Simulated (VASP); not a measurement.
# Fe2C (Pnnm) in VASP: single point with PBEsol

Aim: the single point of Fe2C with PBEsol.

Everything below comes from runs of VASP 6.6.1. Logs are shortened: lines on timing, memory, paths and dates and some standing lists are left out, and cuts for length are marked.

### Step 1. The cell of the first run

It takes space group Pnnm (No. 58, orthorhombic). The conventional cell has a = 4.240 Å, b = 4.609 Å, c = 2.782 Å, α = 90.00°, β = 90.00°, γ = 90.00°. Fe (site symmetry m) has 3 C at 1.89 to 1.91 Å and 12 Fe at 2.53 to 2.78 Å within 2.8 Å. C (site symmetry 2/m) has 6 Fe at 1.89 to 1.91 Å within 2.5 Å.

### Step 2. Single point, PBEsol, collinear spin, ferromagnetic start

The input, INCAR:

```
SYSTEM = Fe2C
PREC     = Accurate       ! precision mode
ENCUT    = 520            ! plane-wave cutoff, eV
EDIFF    = 1E-6           ! SCF threshold, eV
ISMEAR   = 0              ! smearing method
SIGMA    = 0.1            ! smearing width, eV
LREAL    = .False.        ! projectors in reciprocal space
LASPH    = .True.         ! aspherical terms in the spheres
NELM     = 150            ! most SCF steps
ALGO     = Normal         ! electronic algorithm
ISIF     = 2              ! what is computed and relaxed
LWAVE    = .False.        ! write WAVECAR
LCHARG   = .False.        ! write CHGCAR
ISPIN    = 2              ! spin polarisation
MAGMOM   = 1.72 1.72 1.72 1.72 -0.12 -0.12 ! initial moments
LORBIT   = 11             ! projections on sites
LMAXMIX  = 4              ! l up to which the mixer works
GGA      = PS             ! functional
NBANDS   = 33             ! bands
```

The input, KPOINTS:

```
regular mesh
0
Gamma
  6 4 8
  0 0 0
```

The input, POSCAR:

```
Fe2C
1.0
    4.2395085305      0.0000000000      0.0000000000
    0.0000000000      4.6085736752      0.0000000000
    0.0000000000      0.0000000000      2.7820857341
Fe C
4 2
Direct
    0.2481171185      0.6531812583      0.0000000000
    0.7518828815      0.3468187417      0.0000000000
    0.2518828815      0.1531812583      0.5000000000
    0.7481171185      0.8468187417      0.5000000000
    0.0000000000      0.0000000000      0.0000000000
    0.5000000000      0.5000000000      0.5000000000
```

Potentials or basis: VASP PAW PBE potentials, release 64 (Fe, C).

Command:

```sh
$ cat potpaw_PBE.64/Fe/POTCAR potpaw_PBE.64/C/POTCAR > POTCAR
$ mpirun -np 1 vasp_std > vasp.out
```

OUTCAR:

```text
SYSTEM = Fe2C
   PREC = Accurate
   ENCUT = 520
   EDIFF = 1E-6
   ISMEAR = 0
   LREAL = .False.
   LASPH = .True.
   NELM = 150
   ISIF = 2
   ISPIN = 2
   LORBIT = 11
   GGA = PS

 ion  position               nearest neighbor table
   1  0.248  0.653  0.000-   6 1.89   6 1.89   5 1.91   2 2.53   2 2.56   4 2.69   4 2.69   4 2.69
                             4 2.69   3 2.69   3 2.69   3 2.69   3 2.69
   2  0.752  0.347  0.000-   6 1.89   6 1.89   5 1.91   1 2.53   1 2.56   3 2.69   3 2.69   3 2.69
                             3 2.69   4 2.69   4 2.69   4 2.69   4 2.69
   3  0.252  0.153  0.500-   5 1.89   5 1.89   6 1.91   4 2.53   4 2.56   2 2.69   2 2.69   2 2.69
                             2 2.69   1 2.69   1 2.69   1 2.69   1 2.69
   4  0.748  0.847  0.500-   5 1.89   5 1.89   6 1.91   3 2.53   3 2.56   1 2.69   1 2.69   1 2.69
                             1 2.69   2 2.69   2 2.69   2 2.69   2 2.69
   5  0.000  0.000  0.000-   3 1.89   4 1.89   3 1.89   4 1.89   1 1.91   2 1.91
   6  0.500  0.500  0.500-   1 1.89   2 1.89   1 1.89   2 1.89   3 1.91   4 1.91

  LATTYP: Found a simple orthorhombic cell.
 ALAT       =     2.7820857341
 B/A-ratio  =     1.5238597713
 C/A-ratio  =     1.6565174893

  Lattice vectors:

 A1 = (   0.0000000000,   0.0000000000,   2.7820857341)
 A2 = (   4.2395085305,   0.0000000000,   0.0000000000)
 A3 = (   0.0000000000,   4.6085736752,   0.0000000000)

Analysis of symmetry for initial positions (statically):
=====================================================================
 Subroutine PRICEL returns:
 Original cell was already a primitive cell.

 Routine SETGRP: Setting up the symmetry group for a
 simple orthorhombic supercell.

 Subroutine GETGRP returns: Found  8 space group operations
 (whereof  4 operations were pure point group operations)
 out of a pool of  8 trial point group operations.

The static configuration has the point symmetry C_2h.
 The point group associated with its full space group is D_2h.

Analysis of symmetry for dynamics (positions and initial velocities):
=====================================================================
 Subroutine PRICEL returns:
 Original cell was already a primitive cell.

 Routine SETGRP: Setting up the symmetry group for a
 simple orthorhombic supercell.

 Subroutine GETGRP returns: Found  8 space group operations
 (whereof  4 operations were pure point group operations)
 out of a pool of  8 trial point group operations.

The dynamic configuration has the point symmetry C_2h.
 The point group associated with its full space group is D_2h.

Analysis of structural, dynamic, and magnetic symmetry:
=====================================================================
 Subroutine PRICEL returns:
 Original cell was already a primitive cell.

 Routine SETGRP: Setting up the symmetry group for a
 simple orthorhombic supercell.

 Subroutine GETGRP returns: Found  8 space group operations
 (whereof  4 operations were pure point group operations)
 out of a pool of  8 trial point group operations.

The overall configuration has the point symmetry C_2h.
 The point group associated with its full space group is D_2h.

 Subroutine INISYM returns: Found  8 space group operations
 (whereof  4 operations are pure point group operations),
 and found     1 'primitive' translations

----------------------------------------------------------------------------------------

                                     Primitive cell

  volume of cell :      54.3566

  direct lattice vectors                    reciprocal lattice vectors
     4.239508531  0.000000000  0.000000000     0.235876398  0.000000000  0.000000000
     0.000000000  4.608573675  0.000000000     0.000000000  0.216986875  0.000000000
     0.000000000  0.000000000  2.782085734     0.000000000  0.000000000  0.359442553

  length of vectors
     4.239508531  4.608573675  2.782085734     0.235876398  0.216986875  0.359442553

  position of ions in fractional coordinates (direct lattice)
     0.248117118  0.653181258  0.000000000
     0.751882882  0.346818742  0.000000000
     0.251882882  0.153181258  0.500000000
     0.748117118  0.846818742  0.500000000
     0.000000000  0.000000000  0.000000000
     0.500000000  0.500000000  0.500000000

  ion indices of the primitive-cell ions
   primitive index   ion index
                 1           1
                 2           2
                 3           3
                 4           4
                 5           5
[... 57 lines left out ...]
   total plane-waves  NPLWV =  27648
   dimension x,y,z NGX =    32 NGY =   36 NGZ =   24
   dimension x,y,z NGXF=    64 NGYF=   72 NGZF=   48
   ions per type =               4   2
   NGX,Y,Z   is equivalent  to a cutoff of  12.55, 12.99, 14.34 a.u.
   NGXF,Y,Z  is equivalent  to a cutoff of  25.10, 25.97, 28.68 a.u.
 SYSTEM =  Fe2C
   PREC   = accura    normal or accurate (medium, high low for compatibility)
   ISTART =      0    job   : 0-new  1-cont  2-samecut
   ICHARG =      2    charge: 1-file 2-atom 10-const
   ISPIN  =      2    spin polarized calculation?
   LNONCOLLINEAR =      F non collinear calculations
   LSORBIT =      F    spin-orbit coupling
   LASPH  =      T    aspherical Exc in radial PAW
   ENCUT  =  520.0 eV  38.22 Ry    6.18 a.u.   7.88  8.57  5.17*2*pi/ulx,y,z
   NELM   =    150;   NELMIN=  2; NELMDL= -5     # of ELM steps
   EDIFF  = 0.1E-05   stopping-criterion for ELM
   LREAL  =      F    real-space projection
   EDIFFG = 0.1E-04   stopping-criterion for IOM
   NSW    =      0    number of steps for IOM
   IBRION =     -1    ionic relax: 0-MD 1-quasi-New 2-CG
   NFREE  =      0    steps in history (QN), initial steepest desc. (CG)
   ISIF   =      2    stress and relaxation
   ISYM   =      2    0-nonsym 1-usesym 2-fastsym
   POTIM  = 0.5000    time-step for ionic-motion
   TEBEG  =    0.0;   TEEND  =   0.0 temperature during run
   PSTRESS=    0.0 pullay stress
   NELECT =      40.0000    total number of electrons
   NUPDOWN=      -1.0000    fix difference up-down
   EMIN   =  10.00;   EMAX   =-10.00  energy-range for DOS
   EFERMI =   0.00;   METHOD = LEGACY
   ISMEAR =     0;   SIGMA  =   0.10  broadening in eV -4-tet -1-fermi 0-gaus
   EFERMI_NEDOS =   21; number of points for ismear=-14 and -15
   IALGO  =     38    algorithm
   IMIX   =      4    mixing-type and parameters
     AMIX     =   0.40;   BMIX     =  1.00
     AMIX_MAG =   1.60;   BMIX_MAG =  1.00
  volume/ion in A,a.u.               =       9.06        61.14
  Fermi-wavevector in a.u.,A,eV,Ry     =   1.478010  2.793033 29.722103  2.184513
  Thomas-Fermi vector in A             =   2.592344
   LORBIT       =     11    0 simple, 1 ext, 2 COOP (PROOUT), +10 PAW based schemes
   GGA     = PS    functional components
   LHFCALC =     F    Hartree Fock is set to
   AEXX    =    0.0000 exact exchange contribution
   IVDW    =     0    specifies the selected vdW correction
   LEPSILON=     F    determine dielectric tensor
   LRPA    =     F    only Hartree local field effects (RPA)
 spin polarized calculation
 Gauss-broadening in eV      SIGMA  =   0.10
  energy-cutoff  :      520.00
  volume of cell :       54.36
 maximum number of plane-waves:      1488
 NGX is ok and might be reduce to    32
   NGX = 15   NGY = 17   NGZ = 11

 number of electron      40.0000005 magnetization       5.9763077

 Free energy of the ion-electron system (eV)
  ---------------------------------------------------
  ext. energy  EPLUGINS =         0.00000000
  ---------------------------------------------------
  free energy    TOTEN  =       -55.09536297 eV

  energy without entropy =      -55.07358644  energy(sigma->0) =      -55.08447470

 E-fermi :   7.2452     XC(G=0): -13.5238

 val. band max:        7.2422483337   @ k =   0.5000   0.5000   0.1250
 cond. band min:       7.2553478278   @ k =   0.1667   0.5000   0.0000
 fundamental gap:      0.0130994942
 Fermi energy:         7.2452466669

 spin component 1

 k-point     1 :       0.0000    0.0000    0.0000
  band No.  band energies     occupation
      1      -7.1693      1.00000
      2      -4.5238      1.00000
      3      -0.2610      1.00000
      4       0.0785      1.00000
      5       1.3784      1.00000
      6       1.5472      1.00000
[... 829 lines left out ...]
     31      15.6348      0.00000
     32      15.6348      0.00000

 [... further k-points ...]

 spin component 2

 k-point     1 :       0.0000    0.0000    0.0000
  band No.  band energies     occupation
      1      -7.1497      1.00000
      2      -4.5403      1.00000
      3       0.1803      1.00000
      4       0.3813      1.00000
      5       1.9448      1.00000
      6       2.0968      1.00000
[... 829 lines left out ...]
     31      16.0998      0.00000
     32      16.0998      0.00000

 [... further k-points ...]

 [bands above 32 left out]

------------------------ aborting loop because EDIFF is reached ----------------------------------------

  FORCE on cell =-STRESS in cart. coord.  units (eV):
  Direction    XX          YY          ZZ          XY          YZ          ZX
  --------------------------------------------------------------------------------------
  -------------------------------------------------------------------------------------
  Total        0.5391963      0.5981470      0.7770939     -0.0000000      0.0000000      0.0000000
  in kB       15.8929649     17.6305545     22.9050638     -0.0000000      0.0000000      0.0000000
  external PRESSURE =      18.8095277 kB  Pullay stress =       0.0000000 kB

 VOLUME and BASIS-vectors are now :
 -----------------------------------------------------------------------------
  energy-cutoff  :      520.00
  volume of cell :       54.36
      direct lattice vectors                 reciprocal lattice vectors
     4.239508531  0.000000000  0.000000000     0.235876398  0.000000000  0.000000000
     0.000000000  4.608573675  0.000000000     0.000000000  0.216986875  0.000000000
     0.000000000  0.000000000  2.782085734     0.000000000  0.000000000  0.359442553

 POSITION                                       TOTAL-FORCE (eV/Angst)
 -----------------------------------------------------------------------------------
      1.05189      3.01023      0.00000        -0.070863      0.011057      0.000000
      3.18761      1.59834      0.00000         0.070863     -0.011057      0.000000
      1.06786      0.70595      1.39104         0.070863      0.011057     -0.000000
      3.17165      3.90263      1.39104        -0.070863     -0.011057      0.000000
      0.00000      0.00000      0.00000         0.000000     -0.000000      0.000000
      2.11975      2.30429      1.39104         0.000000     -0.000000      0.000000
 -----------------------------------------------------------------------------------
    total drift:                                0.000000      0.000000     -0.000000

  FREE ENERGIE OF THE ION-ELECTRON SYSTEM (eV)
  ---------------------------------------------------
  free  energy   TOTEN  =       -55.0953629728 eV

  energy  without entropy=      -55.0735864361  energy(sigma->0) =      -55.08447470

 total charge

# of ion       s       p       d       tot
------------------------------------------
    1        0.469   0.696   6.486   7.651
    2        0.469   0.696   6.486   7.651
    3        0.469   0.696   6.486   7.651
    4        0.469   0.696   6.486   7.651
    5        0.891   1.569   0.000   2.460
    6        0.891   1.569   0.000   2.460
--------------------------------------------------
tot          3.657   5.922  25.945  35.524

 magnetization (x)

# of ion       s       p       d       tot
------------------------------------------
    1       -0.002  -0.013   1.560   1.545
    2       -0.002  -0.013   1.560   1.545
    3       -0.002  -0.013   1.560   1.545
    4       -0.002  -0.013   1.560   1.545
    5       -0.012  -0.083   0.000  -0.095
    6       -0.012  -0.083   0.000  -0.095
--------------------------------------------------
tot         -0.030  -0.219   6.240   5.991
```

Run time: 3.9 min. Hardware: 1 thread of Intel Xeon Platinum 8375C at 2.90GHz (Ice Lake), shared host; peak memory 0.29 GiB.

Results:

| Quantity | Value |
| --- | --- |
| Free energy | -55.0954 eV |
| Pressure | 1.9 GPa |
| Largest force | 0.072 eV/Å |
| Band gap on the k mesh | zero (filled and empty bands overlap) |
| Net moment | 5.98 μB per cell |
| Site moments | Fe +1.54; C -0.10 μB |
| Valence electrons inside the program's atomic spheres | Fe 7.65; C 2.46 |

Forces on the atoms (eV/Å):
```
Fe  -0.071  0.011  0.000
Fe   0.071 -0.011  0.000
Fe   0.071  0.011  0.000
Fe  -0.071 -0.011  0.000
C    0.000  0.000  0.000
C    0.000  0.000  0.000
```

Stress tensor (GPa, compression positive):
```
1.59 0.00 0.00
0.00 1.76 0.00
0.00 0.00 2.29
```

Levels at points of the mesh, in eV from the Fermi level:
Spin up:
```tsv
k point	band 21	band 22	band 23	band 24	band 25	band 26
(0.00, 0.00, 0.00)	-0.85	-0.69	-0.21	0.62	1.06	1.96
(0.50, 0.00, 0.00)	-0.89	-0.89	-0.82	-0.82	1.79	1.79
(0.00, 0.50, 0.00)	-1.06	-1.06	0.33	0.33	1.69	1.69
(0.50, 0.50, 0.00)	-1.24	-1.24	-0.82	-0.82	3.02	3.02
(0.00, 0.00, 0.50)	-0.85	-0.85	1.00	1.00	1.12	1.12
(0.50, 0.00, 0.50)	-1.01	-1.01	0.24	0.24	2.12	2.12
(0.00, 0.50, 0.50)	-0.34	-0.34	-0.32	-0.32	1.30	1.30
(0.50, 0.50, 0.50)	-0.92	-0.92	-0.54	-0.54	1.71	1.71
```
Spin down:
| k point | band 14 | band 15 | band 16 | band 17 | band 18 | band 19 | band 20 | band 21 | band 22 | band 23 |
| --- | --- | --- | --- | --- | --- | --- | --- | --- | --- | --- |
| (0.00, 0.00, 0.00) | -1.12 | -1.09 | -0.87 | -0.83 | -0.64 | 0.08 | 0.69 | 0.88 | 1.05 | 1.38 |
| (0.50, 0.00, 0.00) | -0.98 | -0.87 | -0.87 | -0.12 | -0.12 | 0.20 | 0.20 | 0.83 | 0.83 | 0.96 |
| (0.00, 0.50, 0.00) | -1.30 | -0.53 | -0.53 | -0.32 | -0.32 | -0.05 | -0.05 | 0.51 | 0.51 | 1.54 |
| (0.50, 0.50, 0.00) | -1.49 | -0.89 | -0.89 | 0.02 | 0.02 | 0.16 | 0.16 | 0.50 | 0.50 | 0.71 |
| (0.00, 0.00, 0.50) | -1.89 | 0.23 | 0.23 | 0.62 | 0.62 | 0.71 | 0.71 | 0.72 | 0.72 | 2.12 |
| (0.50, 0.00, 0.50) | -1.90 | -0.56 | -0.56 | -0.35 | -0.35 | 0.71 | 0.71 | 0.74 | 0.74 | 1.62 |
| (0.00, 0.50, 0.50) | -1.94 | 0.39 | 0.39 | 0.51 | 0.51 | 1.02 | 1.02 | 1.22 | 1.22 | 1.37 |
| (0.50, 0.50, 0.50) | -1.01 | -0.51 | -0.51 | 0.28 | 0.28 | 0.57 | 0.57 | 0.72 | 0.72 | 1.22 |

Caveat: the PAW data sets were made with another functional, which shifts forces and pressure a little.
